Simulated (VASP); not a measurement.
# LaSi2Ni2 (I4/mmm) in VASP: single point with r2SCAN

Aim: the single point of LaSi2Ni2 with r2SCAN.

All numbers are computed with VASP 6.6.1; they aren't measurements. Logs are shortened: lines on timing, memory, paths and dates and some standing lists are left out, and cuts for length are marked.

## Step 1: The cell of the first run

It takes space group I4/mmm (No. 139, tetragonal). Conventional cell: a = 4.103 Å, b = 4.103 Å, c = 9.698 Å, α = 90.00°, β = 90.00°, γ = 90.00°. Ni (site symmetry -4m2) has 4 Si at 2.38 Å and 4 Ni at 2.90 Å and 4 La at 3.18 Å within 3.2 Å. La (site symmetry 4/mmm) has 10 Si at 3.14 to 3.64 Å and 8 Ni at 3.18 Å and 4 La at 4.10 Å within 4.2 Å. Si (site symmetry 4mm) has 4 Ni at 2.38 Å and 1 Si at 2.42 Å and 4 La at 3.14 Å within 3.2 Å.

## Step 2: Single point, r2SCAN

File POSCAR:

```
LaSi2Ni2
1.0
   -2.0515000000      2.0515000000      4.8490000000
    2.0515000000     -2.0515000000      4.8490000000
    2.0515000000      2.0515000000     -4.8490000000
Ni La Si
2 1 2
Direct
    0.7500000000      0.2500000000      0.5000000000
    0.2500000000      0.7500000000      0.5000000000
    0.0000000000      0.0000000000      0.0000000000
    0.3750000000      0.3750000000      0.0000000000
    0.6250000000      0.6250000000      0.0000000000
```

File INCAR.step1:

```
SYSTEM = LaSi2Ni2
PREC     = Accurate       ! precision mode
ENCUT    = 520            ! plane-wave cutoff, eV
ISMEAR   = -1             ! smearing method
SIGMA    = 0.1            ! smearing width, eV
LREAL    = .False.        ! projectors in reciprocal space
LASPH    = .True.         ! aspherical terms in the spheres
NELM     = 80             ! most SCF steps
NBANDS   = 28             ! bands
ISYM     = 0            
GGA      = PE             ! functional
ALGO     = Normal         ! electronic algorithm
EDIFF    = 1E-4           ! SCF threshold, eV
LWAVE    = .True.         ! write WAVECAR
LCHARG   = .False.        ! write CHGCAR
```

File INCAR.step2:

```
SYSTEM = LaSi2Ni2
PREC     = Accurate       ! precision mode
ENCUT    = 520            ! plane-wave cutoff, eV
EDIFF    = 1E-6           ! SCF threshold, eV
ISMEAR   = -1             ! smearing method
SIGMA    = 0.1            ! smearing width, eV
LREAL    = .False.        ! projectors in reciprocal space
LASPH    = .True.         ! aspherical terms in the spheres
NELM     = 80             ! most SCF steps
ALGO     = Normal         ! electronic algorithm
ISIF     = 2              ! what is computed and relaxed
LWAVE    = .False.        ! write WAVECAR
LCHARG   = .True.         ! write CHGCAR
METAGGA  = R2SCAN         ! meta-GGA
LMIXTAU  = .True.       
LELF     = .True.         ! ELF
LVHAR    = .True.       
NBANDS   = 28             ! bands
ISYM     = 0            
ISTART   = 1
```

File KPOINTS:

```
regular mesh
0
Gamma
  5 5 7
  0 0 0
```

Potentials or basis: VASP PAW PBE potentials, release 64 (Ni, La, Si).

On the command line:

```sh
cat potpaw_PBE.64/Ni/POTCAR potpaw_PBE.64/La/POTCAR potpaw_PBE.64/Si/POTCAR > POTCAR
cp INCAR.step1 INCAR
mpirun -np 1 vasp_std > vasp.out
cp INCAR.step2 INCAR
mpirun -np 1 vasp_std > vasp.out
```

OUTCAR:

```text
SYSTEM = LaSi2Ni2
   PREC = Accurate
   ENCUT = 520
   EDIFF = 1E-6
   ISMEAR = -1
   LREAL = .False.
   LASPH = .True.
   NELM = 80
   ISIF = 2
   METAGGA = R2SCAN
   ISYM = 0
   ISTART = 1

 ion  position               nearest neighbor table
   1  0.750  0.250  0.500-   4 2.38   5 2.38   4 2.38   5 2.38   2 2.90   2 2.90   2 2.90   2 2.90
                             3 3.18   3 3.18   3 3.18   3 3.18
   2  0.250  0.750  0.500-   4 2.38   5 2.38   4 2.38   5 2.38   1 2.90   1 2.90   1 2.90   1 2.90
                             3 3.18   3 3.18   3 3.18   3 3.18
   3  0.000  0.000  0.000-   5 3.14   5 3.14   5 3.14   4 3.14   5 3.14   4 3.14   4 3.14   4 3.14
                             1 3.18   2 3.18   1 3.18   2 3.18   1 3.18   1 3.18   2 3.18   2 3.18
   4  0.375  0.375  0.000-   1 2.38   2 2.38   2 2.38   1 2.38   5 2.42   3 3.14   3 3.14   3 3.14
                             3 3.14
   5  0.625  0.625  0.000-   2 2.38   1 2.38   1 2.38   2 2.38   4 2.42   3 3.14   3 3.14   3 3.14
                             3 3.14

IMPORTANT INFORMATION: All symmetrisations will be switched off!
NOSYMM: (Re-)initialisation of all symmetry stuff for point group C_1.

----------------------------------------------------------------------------------------

                                     Primitive cell

  volume of cell :      81.6310

  direct lattice vectors                    reciprocal lattice vectors
    -2.051500000  2.051500000  4.849000000     0.000000000  0.243724104  0.103114044
     2.051500000 -2.051500000  4.849000000     0.243724104  0.000000000  0.103114044
     2.051500000  2.051500000 -4.849000000     0.243724104  0.243724104  0.000000000

  length of vectors
     5.650673013  5.650673013  5.650673013     0.264639274  0.264639274  0.344677934

  position of ions in fractional coordinates (direct lattice)
     0.750000000  0.250000000  0.500000000
     0.250000000  0.750000000  0.500000000
     0.000000000  0.000000000  0.000000000
     0.375000000  0.375000000  0.000000000
     0.625000000  0.625000000  0.000000000

  ion indices of the primitive-cell ions
   primitive index   ion index
                 1           1
                 2           2
                 3           3
                 4           4
                 5           5

----------------------------------------------------------------------------------------

 KPOINTS: regular mesh

Automatic generation of k-mesh.
 Grid dimensions read from file:
 generate k-points for:    5    5    7

 Generating k-lattice:

  Cartesian coordinates                     Fractional coordinates (reciprocal lattice)
     0.000000000  0.048744821  0.020622809     0.200000000 -0.000000000  0.000000000
     0.048744821  0.000000000  0.020622809    -0.000000000  0.200000000  0.000000000
     0.034817729  0.034817729  0.000000000     0.000000000  0.000000000  0.142857143

  Length of vectors
     0.052927855  0.052927855  0.049239705

  Shift w.r.t. Gamma in fractional coordinates (k-lattice)
     0.000000000  0.000000000  0.000000000

 -----------------------------------------------------------------------------
|                                                                             |
|           W    W    AA    RRRRR   N    N  II  N    N   GGGG   !!!           |
|           W    W   A  A   R    R  NN   N  II  NN   N  G    G  !!!           |
|           W    W  A    A  R    R  N N  N  II  N N  N  G       !!!           |
|           W WW W  AAAAAA  RRRRR   N  N N  II  N  N N  G  GGG   !            |
|           WW  WW  A    A  R   R   N   NN  II  N   NN  G    G                |
|           W    W  A    A  R    R  N    N  II  N    N   GGGG   !!!           |
|                                                                             |
|     Your reciprocal lattice and k-lattice belong to different lattice       |
|     classes:                                                                |
|                                                                             |
|        The reciprocal lattice is body-centered tetragonal,                  |
|        whereas your k-lattice is base-centered monoclinic.                  |
|                                                                             |
|     Results are often still useful ...                                      |
|                                                                             |
 -----------------------------------------------------------------------------

 WARNING: IBZKPT: internal override: KBLOWUP is changed to .FALSE.
      ... skipping the blow-up phase ...

 Subroutine IBZKPT returns following result:
 ===========================================

 Found     88 irreducible k-points:

 Following reciprocal coordinates:
            Coordinates               Weight
  0.000000  0.000000  0.000000      1.000000
  0.200000 -0.000000  0.000000      2.000000
  0.400000  0.000000 -0.000000      2.000000
 -0.000000  0.200000  0.000000      2.000000
  0.200000  0.200000  0.000000      2.000000
  0.400000  0.200000  0.000000      2.000000
[... 16 lines left out ...]
 -0.200000  0.200000  0.142857      2.000000
  0.000000  0.400000  0.142857      2.000000
 [... further k-points ...]
   k-points           NKPTS =     88   k-points in BZ     NKDIM =     88   number of bands    NBANDS=     28
   number of dos      NEDOS =    301   number of ions     NIONS =      5
   total plane-waves  NPLWV =  74088
   dimension x,y,z NGX =    42 NGY =   42 NGZ =   42
   dimension x,y,z NGXF=    84 NGYF=   84 NGZF=   84
   ions per type =               2   1   2
   NGX,Y,Z   is equivalent  to a cutoff of  12.36, 12.36, 12.36 a.u.
   NGXF,Y,Z  is equivalent  to a cutoff of  24.71, 24.71, 24.71 a.u.
 SYSTEM =  LaSi2Ni2
   PREC   = accura    normal or accurate (medium, high low for compatibility)
   ISTART =      1    job   : 0-new  1-cont  2-samecut
   ICHARG =      0    charge: 1-file 2-atom 10-const
   ISPIN  =      1    spin polarized calculation?
   LNONCOLLINEAR =      F non collinear calculations
   LSORBIT =      F    spin-orbit coupling
   LASPH  =      T    aspherical Exc in radial PAW
   ENCUT  =  520.0 eV  38.22 Ry    6.18 a.u.  10.51 10.51 10.51*2*pi/ulx,y,z
   NELM   =     80;   NELMIN=  2; NELMDL=  0     # of ELM steps
   EDIFF  = 0.1E-05   stopping-criterion for ELM
   LREAL  =      F    real-space projection
   EDIFFG = 0.1E-04   stopping-criterion for IOM
   NSW    =      0    number of steps for IOM
   IBRION =     -1    ionic relax: 0-MD 1-quasi-New 2-CG
   NFREE  =      0    steps in history (QN), initial steepest desc. (CG)
   ISIF   =      2    stress and relaxation
   ISYM   =      0    0-nonsym 1-usesym 2-fastsym
   POTIM  = 0.5000    time-step for ionic-motion
   TEBEG  =    0.0;   TEEND  =   0.0 temperature during run
   PSTRESS=    0.0 pullay stress
   NELECT =      39.0000    total number of electrons
   NUPDOWN=      -1.0000    fix difference up-down
   EMIN   =  10.00;   EMAX   =-10.00  energy-range for DOS
   EFERMI =   0.00;   METHOD = LEGACY
   ISMEAR =    -1;   SIGMA  =   0.10  broadening in eV -4-tet -1-fermi 0-gaus
   EFERMI_NEDOS =   21; number of points for ismear=-14 and -15
   IALGO  =     38    algorithm
   IMIX   =      4    mixing-type and parameters
     AMIX     =   0.40;   BMIX     =  1.00
     AMIX_MAG =   1.60;   BMIX_MAG =  1.00
  volume/ion in A,a.u.               =      16.33       110.17
  Fermi-wavevector in a.u.,A,eV,Ry     =   1.279807  2.418485 22.285078  1.637907
  Thomas-Fermi vector in A             =   2.412272
   LORBIT       =      0    0 simple, 1 ext, 2 COOP (PROOUT), +10 PAW based schemes
   METAGGA = R2SCAN    functional components
   LHFCALC =     F    Hartree Fock is set to
   AEXX    =    0.0000 exact exchange contribution
   IVDW    =     0    specifies the selected vdW correction
   LEPSILON=     F    determine dielectric tensor
   LRPA    =     F    only Hartree local field effects (RPA)
 non-spin polarized calculation
  energy-cutoff  :      520.00
  volume of cell :       81.63
 maximum number of plane-waves:      2219
 NGX is ok and might be reduce to    42
   NGX = 21   NGY = 21   NGZ = 21

 number of electron      38.9999992 magnetization

 Free energy of the ion-electron system (eV)
  ---------------------------------------------------
  ext. energy  EPLUGINS =         0.00000000
  ---------------------------------------------------
  free energy    TOTEN  =       -75.09411234 eV

  energy without entropy =      -74.97850562  energy(sigma->0) =      -75.03630898

 E-fermi :   9.1699     XC(G=0): -12.1364

 val. band max:        9.1600874238   @ k =  -0.2000  -0.2000   0.2857
 cond. band min:       9.1752789172   @ k =   0.2000  -0.2000   0.1429
 fundamental gap:      0.0151914934
 Fermi energy:         9.1699324481

 k-point     1 :       0.0000    0.0000    0.0000
  band No.  band energies     occupation
      1     -23.7884      2.00000
      2      -7.2661      2.00000
      3      -7.0720      2.00000
      4      -7.0705      2.00000
      5      -1.6178      2.00000
      6       2.7106      2.00000
[... 20 lines left out ...]
     27      12.7447      0.00000
     28      12.7640      0.00000

 k-point     2 :       0.2000   -0.0000    0.0000
  band No.  band energies     occupation
      1     -23.7774      2.00000
      2      -7.3041      2.00000
      3      -7.2523      2.00000
      4      -7.0477      2.00000
      5      -1.0765      2.00000
      6       2.2216      2.00000
[... 20 lines left out ...]
     27      12.7192      0.00000
     28      12.7389      0.00000

 k-point     3 :       0.4000    0.0000   -0.0000
  band No.  band energies     occupation
      1     -23.7595      2.00000
      2      -7.6239      2.00000
      3      -7.2396      2.00000
      4      -7.0092      2.00000
      5       0.0672      2.00000
      6       1.4359      2.00000
[... 616 lines left out ...]
      3      -7.2250      2.00000
      4      -7.0345      2.00000
      5      -0.4117      2.00000
      6       2.0232      2.00000
[... 20 lines left out ...]
     27      12.6752      0.00000
     28      12.7336      0.00000

 k-point    24 :       0.0000    0.4000    0.1429
  band No.  band energies     occupation
      1     -23.7517      2.00000
      2      -7.6286      2.00000
      3      -7.2278      2.00000
      4      -7.0976      2.00000
      5       0.3046      2.00000
      6       1.3077      2.00000
[... 20 lines left out ...]
     27      12.7031      0.00000
     28      12.7411      0.00000

 [... further k-points ...]

------------------------ aborting loop because EDIFF is reached ----------------------------------------

  FORCE on cell =-STRESS in cart. coord.  units (eV):
  Direction    XX          YY          ZZ          XY          YZ          ZX
  --------------------------------------------------------------------------------------
  -------------------------------------------------------------------------------------
  Total       -0.7654822     -0.7654791     -0.8248502     -0.0512998      0.0096760      0.0096765
  in kB      -15.0241693    -15.0241074    -16.1893888     -1.0068644      0.1899109      0.1899210
  external PRESSURE =     -15.4125552 kB  Pullay stress =       0.0000000 kB

 VOLUME and BASIS-vectors are now :
 -----------------------------------------------------------------------------
  energy-cutoff  :      520.00
  volume of cell :       81.63
      direct lattice vectors                 reciprocal lattice vectors
    -2.051500000  2.051500000  4.849000000     0.000000000  0.243724104  0.103114044
     2.051500000 -2.051500000  4.849000000     0.243724104  0.000000000  0.103114044
     2.051500000  2.051500000 -4.849000000     0.243724104  0.243724104  0.000000000

 POSITION                                       TOTAL-FORCE (eV/Angst)
 -----------------------------------------------------------------------------------
      0.00000      2.05150      2.42450        -0.008166      0.008161      0.000002
      2.05150      0.00000      2.42450         0.008164     -0.008159     -0.000007
      0.00000      0.00000      0.00000         0.000003     -0.000001      0.000006
      0.00000      0.00000      3.63675        -0.000230     -0.000230     -1.004499
      0.00000      0.00000      6.06125         0.000229      0.000230      1.004499
 -----------------------------------------------------------------------------------
    total drift:                                0.000005      0.000002     -0.000003

  FREE ENERGIE OF THE ION-ELECTRON SYSTEM (eV)
  ---------------------------------------------------
  free  energy   TOTEN  =       -75.0941123435 eV

  energy  without entropy=      -74.9785056212  energy(sigma->0) =      -75.03630898
```

It took 22 min on 1 thread of AMD EPYC 7R13 (Zen 3), shared host; peak memory 0.41 GiB.

Results:

```yaml
Free_energy: -75.0941 eV
Pressure: -1.5 GPa
Largest_force: 1.004 eV/Å
Band_gap_on_the_k_mesh: zero (an odd number of electrons rules out a gap without spin polarisation)
```

Forces in eV/Å, atoms in the order of the input:
```
Ni  -0.008  0.008  0.000
Ni   0.008 -0.008  0.000
La   0.000  0.000  0.000
Si   0.000  0.000 -1.004
Si   0.000  0.000  1.004
```

Stress tensor (GPa, compression positive):
```
-1.50 -0.10  0.02
-0.10 -1.50  0.02
 0.02  0.02 -1.62
```

Levels at points of the mesh, in eV from the Fermi level:
```
           k point  band 17  band 18  band 19  band 20  band 21  band 22  band 23  band 24
(0.00, 0.00, 0.00)    -1.24    -1.24    -0.75    -0.49     1.28     1.28     2.32     3.37
```

Caveat: the PAW data sets were made with another functional, which shifts forces and pressure a little; spin-orbit coupling is left out, which moves the levels of the heavy elements. Spin polarisation is off, so any magnetic state and its effect on volume and gap are missing.
